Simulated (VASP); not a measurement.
# Hg4Pt (Im-3m) in VASP: single point with PBEsol

Aim: the single point of Hg4Pt with PBEsol.

Program: VASP 6.6.1. These are calculated values, not measurements. Logs are shortened: lines on timing, memory, paths and dates and some standing lists are left out, and cuts for length are marked.

### Step 1. The cell of the first run

Symmetry: Im-3m, No. 229, cubic system. The conventional cell has a = 6.230 Å, b = 6.230 Å, c = 6.230 Å, α = 90.00°, β = 90.00°, γ = 90.00°. Hg (site symmetry -3m) has 2 Pt at 2.70 Å and 6 Hg at 3.11 Å within 3.6 Å. Pt (site symmetry m-3m) has 8 Hg at 2.70 Å within 3.6 Å.

### Step 2. Single point, PBEsol

The input, POSCAR:

```
Hg4Pt
1.0
   -3.1149190292      3.1149190292      3.1149190292
    3.1149190292     -3.1149190292      3.1149190292
    3.1149190292      3.1149190292     -3.1149190292
Hg Pt
4 1
Direct
    0.5000000000      0.5000000000      0.5000000000
    0.5000000000      0.0000000000      0.0000000000
    0.0000000000      0.0000000000      0.5000000000
    0.0000000000      0.5000000000      0.0000000000
    0.0000000000      0.0000000000      0.0000000000
```

The input, INCAR.step1:

```
SYSTEM = Hg4Pt
PREC     = Accurate       ! precision mode
ENCUT    = 520            ! plane-wave cutoff, eV
EDIFF    = 1E-6           ! SCF threshold, eV
ISMEAR   = 0              ! smearing method
SIGMA    = 0.1            ! smearing width, eV
LREAL    = .FALSE.        ! projectors in reciprocal space
LASPH    = .TRUE.         ! aspherical terms in the spheres
NELM     = 100            ! most SCF steps
ALGO     = Fast           ! electronic algorithm
ISIF     = 2              ! what is computed and relaxed
LWAVE    = .FALSE.        ! write WAVECAR
LCHARG   = .TRUE.         ! write CHGCAR
LMAXMIX  = 4              ! l up to which the mixer works
GGA      = PS             ! functional
NBANDS   = 37             ! bands
```

The input, KPOINTS.step1:

```
Automatic mesh
0
G
  8 8 8
  0 0 0
```

The input, INCAR.step2:

```
SYSTEM = Hg4Pt
PREC     = Accurate       ! precision mode
ENCUT    = 520            ! plane-wave cutoff, eV
EDIFF    = 1E-6           ! SCF threshold, eV
ISMEAR   = -5             ! smearing method
SIGMA    = 0.1            ! smearing width, eV
LREAL    = .FALSE.        ! projectors in reciprocal space
LASPH    = .TRUE.         ! aspherical terms in the spheres
NELM     = 100            ! most SCF steps
ALGO     = Fast           ! electronic algorithm
ISIF     = 2              ! what is computed and relaxed
LWAVE    = .FALSE.        ! write WAVECAR
LCHARG   = .FALSE.        ! write CHGCAR
LMAXMIX  = 4              ! l up to which the mixer works
GGA      = PS             ! functional
LORBIT   = 11             ! projections on sites
NEDOS    = 1001           ! points of the DOS
ICHARG   = 11             ! starting density
```

The input, KPOINTS.step2:

```
Automatic mesh
0
G
  12 12 12
  0 0 0
```

Potentials or basis: VASP PAW PBE potentials, release 64 (Hg, Pt).

Launch:

```sh
cat potpaw_PBE.64/Hg/POTCAR potpaw_PBE.64/Pt/POTCAR > POTCAR
cp INCAR.step1 INCAR
cp KPOINTS.step1 KPOINTS
mpirun -np 1 vasp_std > vasp.out
cp INCAR.step2 INCAR
cp KPOINTS.step2 KPOINTS
mpirun -np 1 vasp_std > vasp.out
```

OUTCAR:

```text
SYSTEM = Hg4Pt
   PREC = Accurate
   ENCUT = 520
   EDIFF = 1E-6
   ISMEAR = -5
   LREAL = .FALSE.
   LASPH = .TRUE.
   NELM = 100
   ISIF = 2
   GGA = PS
   LORBIT = 11
   ICHARG = 11

 ion  position               nearest neighbor table
   1  0.500  0.500  0.500-   5 2.70   5 2.70   4 3.11   2 3.11   2 3.11   4 3.11   3 3.11   3 3.11

   2  0.500  0.000  0.000-   5 2.70   5 2.70   4 3.11   1 3.11   1 3.11   3 3.11   3 3.11   4 3.11

   3  0.000  0.000  0.500-   5 2.70   5 2.70   4 3.11   1 3.11   2 3.11   4 3.11   2 3.11   1 3.11

   4  0.000  0.500  0.000-   5 2.70   5 2.70   3 3.11   1 3.11   2 3.11   3 3.11   1 3.11   2 3.11

   5  0.000  0.000  0.000-   1 2.70   2 2.70   3 2.70   4 2.70   3 2.70   4 2.70   2 2.70   1 2.70

  LATTYP: Found a body centered cubic cell.
 ALAT       =     6.2298380584

  Lattice vectors:

 A1 = (  -3.1149190292,   3.1149190292,   3.1149190292)
 A2 = (   3.1149190292,  -3.1149190292,   3.1149190292)
 A3 = (   3.1149190292,   3.1149190292,  -3.1149190292)

Analysis of symmetry for initial positions (statically):
=====================================================================
 Subroutine PRICEL returns:
 Original cell was already a primitive cell.

 Routine SETGRP: Setting up the symmetry group for a
 body centered cubic supercell.

 Subroutine GETGRP returns: Found 48 space group operations
 (whereof 48 operations were pure point group operations)
 out of a pool of 48 trial point group operations.

The static configuration has the point symmetry O_h .

Analysis of symmetry for dynamics (positions and initial velocities):
=====================================================================
 Subroutine PRICEL returns:
 Original cell was already a primitive cell.

 Routine SETGRP: Setting up the symmetry group for a
 body centered cubic supercell.

 Subroutine GETGRP returns: Found 48 space group operations
 (whereof 48 operations were pure point group operations)
 out of a pool of 48 trial point group operations.

The dynamic configuration has the point symmetry O_h .

 Subroutine INISYM returns: Found 48 space group operations
 (whereof 48 operations are pure point group operations),
 and found     1 'primitive' translations

----------------------------------------------------------------------------------------

                                     Primitive cell

  volume of cell :     120.8928

  direct lattice vectors                    reciprocal lattice vectors
    -3.114919029  3.114919029  3.114919029     0.000000000  0.160517816  0.160517816
     3.114919029 -3.114919029  3.114919029     0.160517816  0.000000000  0.160517816
     3.114919029  3.114919029 -3.114919029     0.160517816  0.160517816  0.000000000

  length of vectors
     5.395198020  5.395198020  5.395198020     0.227006473  0.227006473  0.227006473

  position of ions in fractional coordinates (direct lattice)
     0.500000000  0.500000000  0.500000000
     0.500000000  0.000000000  0.000000000
     0.000000000  0.000000000  0.500000000
     0.000000000  0.500000000  0.000000000
     0.000000000  0.000000000  0.000000000

  ion indices of the primitive-cell ions
   primitive index   ion index
                 1           1
                 2           2
                 3           3
                 4           4
                 5           5

----------------------------------------------------------------------------------------

 KPOINTS: Automatic mesh

Automatic generation of k-mesh.
 Grid dimensions read from file:
 generate k-points for:   12   12   12

 Generating k-lattice:

  Cartesian coordinates                     Fractional coordinates (reciprocal lattice)
     0.000000000  0.013376485  0.013376485     0.083333333  0.000000000  0.000000000
     0.013376485  0.000000000  0.013376485     0.000000000  0.083333333  0.000000000
     0.013376485  0.013376485  0.000000000     0.000000000  0.000000000  0.083333333

  Length of vectors
     0.018917206  0.018917206  0.018917206

  Shift w.r.t. Gamma in fractional coordinates (k-lattice)
     0.000000000  0.000000000  0.000000000

 TETIRR: Found   1910 inequivalent tetrahedra from    10368

 Subroutine IBZKPT returns following result:
 ===========================================

 Found     72 irreducible k-points:

 Following reciprocal coordinates:
            Coordinates               Weight
  0.000000  0.000000  0.000000      1.000000
  0.083333  0.000000  0.000000     12.000000
  0.166667  0.000000  0.000000     12.000000
  0.250000  0.000000  0.000000     12.000000
  0.333333  0.000000  0.000000     12.000000
  0.416667  0.000000  0.000000     12.000000
[... 16 lines left out ...]
  0.333333  0.083333  0.083333     24.000000
  0.416667  0.083333  0.083333     12.000000
 [... further k-points ...]
   k-points           NKPTS =     72   k-points in BZ     NKDIM =     72   number of bands    NBANDS=     34
   number of dos      NEDOS =   1001   number of ions     NIONS =      5
   total plane-waves  NPLWV =  64000
   dimension x,y,z NGX =    40 NGY =   40 NGZ =   40
   dimension x,y,z NGXF=    80 NGYF=   80 NGZF=   80
   ions per type =               4   1
   NGX,Y,Z   is equivalent  to a cutoff of  12.33, 12.33, 12.33 a.u.
   NGXF,Y,Z  is equivalent  to a cutoff of  24.65, 24.65, 24.65 a.u.
 SYSTEM =  Hg4Pt
   PREC   = accura    normal or accurate (medium, high low for compatibility)
   ISTART =      0    job   : 0-new  1-cont  2-samecut
   ICHARG =     11    charge: 1-file 2-atom 10-const
   ISPIN  =      1    spin polarized calculation?
   LNONCOLLINEAR =      F non collinear calculations
   LSORBIT =      F    spin-orbit coupling
   LASPH  =      T    aspherical Exc in radial PAW
   ENCUT  =  520.0 eV  38.22 Ry    6.18 a.u.  10.03 10.03 10.03*2*pi/ulx,y,z
   NELM   =    100;   NELMIN=  2; NELMDL=  0     # of ELM steps
   EDIFF  = 0.1E-05   stopping-criterion for ELM
   LREAL  =      F    real-space projection
   EDIFFG = 0.1E-04   stopping-criterion for IOM
   NSW    =      0    number of steps for IOM
   IBRION =     -1    ionic relax: 0-MD 1-quasi-New 2-CG
   NFREE  =      0    steps in history (QN), initial steepest desc. (CG)
   ISIF   =      2    stress and relaxation
   ISYM   =      2    0-nonsym 1-usesym 2-fastsym
   POTIM  = 0.5000    time-step for ionic-motion
   TEBEG  =    0.0;   TEEND  =   0.0 temperature during run
   PSTRESS=    0.0 pullay stress
   NELECT =      58.0000    total number of electrons
   NUPDOWN=      -1.0000    fix difference up-down
   EMIN   =  10.00;   EMAX   =-10.00  energy-range for DOS
   EFERMI =   0.00;   METHOD = LEGACY
   ISMEAR =    -5;   SIGMA  =   0.10  broadening in eV -4-tet -1-fermi 0-gaus
   EFERMI_NEDOS =   21; number of points for ismear=-14 and -15
   IALGO  =     68    algorithm
   IMIX   =      4    mixing-type and parameters
     AMIX     =   0.40;   BMIX     =  1.00
     AMIX_MAG =   1.60;   BMIX_MAG =  1.00
  volume/ion in A,a.u.               =      24.18       163.16
  Fermi-wavevector in a.u.,A,eV,Ry     =   1.281595  2.421863 22.347368  1.642485
  Thomas-Fermi vector in A             =   2.413956
   LORBIT       =     11    0 simple, 1 ext, 2 COOP (PROOUT), +10 PAW based schemes
   GGA     = PS    functional components
   LHFCALC =     F    Hartree Fock is set to
   AEXX    =    0.0000 exact exchange contribution
   IVDW    =     0    specifies the selected vdW correction
   LEPSILON=     F    determine dielectric tensor
   LRPA    =     F    only Hartree local field effects (RPA)
 non-spin polarized calculation
 RMM-DIIS sequential band-by-band and
 Fermi weights with tetrahedron method with Bloechl corrections
  energy-cutoff  :      520.00
  volume of cell :      120.89
 maximum number of plane-waves:      3319

 number of electron      58.0000014 magnetization

 Free energy of the ion-electron system (eV)
  ---------------------------------------------------
  ext. energy  EPLUGINS =         0.00000000
  ---------------------------------------------------
  free energy    TOTEN  =        -9.80576584 eV

  energy without entropy =       -9.80576584  energy(sigma->0) =       -9.80576584

 E-fermi :   3.0095     XC(G=0): -10.6791

 val. band max:        3.0838410960   @ k =   0.0000   0.0000   0.0000
 cond. band min:       3.0369954846   @ k =   0.5000   0.5000   0.3333
 fundamental gap:     -0.0468456114
 Fermi energy:         3.0094593806

 k-point     1 :       0.0000    0.0000    0.0000
  band No.  band energies     occupation
      1      -6.4222      2.00000
      2      -5.1429      2.00000
      3      -5.1429      2.00000
      4      -5.0498      2.00000
      5      -5.0498      2.00000
      6      -5.0498      2.00000
[... 26 lines left out ...]
     33       4.8016      0.00000
     34       4.8016      0.00000

 k-point     2 :       0.0833    0.0000    0.0000
  band No.  band energies     occupation
      1      -6.3672      2.00000
      2      -5.1223      2.00000
      3      -5.1135      2.00000
      4      -5.0385      2.00000
      5      -5.0235      2.00000
      6      -5.0100      2.00000
[... 26 lines left out ...]
     33       5.1538      0.00000
     34       5.2202      0.00000

 k-point     3 :       0.1667    0.0000    0.0000
  band No.  band energies     occupation
      1      -6.2114      2.00000
      2      -5.0673      2.00000
      3      -5.0263      2.00000
      4      -5.0004      2.00000
      5      -4.9478      2.00000
      6      -4.8936      2.00000
[... 26 lines left out ...]
     33       5.9149      0.00000
     34       6.0001      0.00000
[... 704 lines left out ...]
 k-point    23 :       0.3333    0.0833    0.0833
  band No.  band energies     occupation
      1      -5.5262      2.00000
      2      -4.7014      2.00000
      3      -4.6620      2.00000
      4      -4.5848      2.00000
      5      -4.4356      2.00000
      6      -4.2763      2.00000
[... 26 lines left out ...]
     33       7.2069      0.00000
     34       8.1833      0.00000

 k-point    24 :       0.4167    0.0833    0.0833
  band No.  band energies     occupation
      1      -5.4752      2.00000
      2      -4.6312      2.00000
      3      -4.6301      2.00000
      4      -4.5371      2.00000
      5      -4.2675      2.00000
      6      -4.2525      2.00000
[... 26 lines left out ...]
     33       7.6376      0.00000
     34       7.7080      0.00000

 [... further k-points ...]

------------------------ aborting loop because EDIFF is reached ----------------------------------------

  FORCE on cell =-STRESS in cart. coord.  units (eV):
  Direction    XX          YY          ZZ          XY          YZ          ZX
  --------------------------------------------------------------------------------------
  -------------------------------------------------------------------------------------
  Total        0.4965734      0.4965734      0.4965734      0.0000000     -0.0000000      0.0000000
  in kB        6.5810278      6.5810278      6.5810278      0.0000000     -0.0000000      0.0000000
  external PRESSURE =       6.5810278 kB  Pullay stress =       0.0000000 kB

 VOLUME and BASIS-vectors are now :
 -----------------------------------------------------------------------------
  energy-cutoff  :      520.00
  volume of cell :      120.89
      direct lattice vectors                 reciprocal lattice vectors
    -3.114919029  3.114919029  3.114919029     0.000000000  0.160517816  0.160517816
     3.114919029 -3.114919029  3.114919029     0.160517816  0.000000000  0.160517816
     3.114919029  3.114919029 -3.114919029     0.160517816  0.160517816  0.000000000

 POSITION                                       TOTAL-FORCE (eV/Angst)
 -----------------------------------------------------------------------------------
      1.55746      1.55746      1.55746         0.000000     -0.000000     -0.000000
     -1.55746      1.55746      1.55746        -0.000000      0.000000      0.000000
      1.55746      1.55746     -1.55746        -0.000000      0.000000     -0.000000
      1.55746     -1.55746      1.55746         0.000000      0.000000      0.000000
      0.00000      0.00000      0.00000         0.000000     -0.000000      0.000000
 -----------------------------------------------------------------------------------
    total drift:                               -0.000000     -0.000000      0.000000

  FREE ENERGIE OF THE ION-ELECTRON SYSTEM (eV)
  ---------------------------------------------------
  free  energy   TOTEN  =        -9.8057658355 eV

  energy  without entropy=       -9.8057658355  energy(sigma->0) =       -9.80576584

 total charge

# of ion       s       p       d       tot
------------------------------------------
    1        0.836   0.341   9.325  10.503
    2        0.836   0.341   9.325  10.503
    3        0.836   0.341   9.325  10.503
    4        0.836   0.341   9.325  10.503
    5        0.650   0.609   8.098   9.357
--------------------------------------------------
tot          3.995   1.974  45.399  51.368
```

Run time: 2.7 min. Hardware: 1 thread of Intel Xeon 6975P-C (Granite Rapids), shared host; peak memory 0.4 GiB.

Results:

- Valence electrons inside the program's atomic spheres: Hg 10.50; Pt 9.36

Levels at points of the mesh, in eV from the Fermi level:
```tsv
k point	band 26	band 27	band 28	band 29	band 30	band 31	band 32	band 33
(0.00, 0.00, 0.00)	-2.11	0.07	0.07	0.07	1.18	1.18	1.18	1.79
(0.50, 0.00, 0.00)	-2.49	-2.42	-2.36	0.23	0.75	1.31	3.61	4.57
(0.50, 0.50, 0.50)	-3.61	-3.48	-3.48	-3.48	-0.36	-0.36	2.90	5.23
```

Caveat: the PAW data sets were made with another functional, which shifts forces and pressure a little; spin-orbit coupling is left out, which moves the levels of the heavy elements.
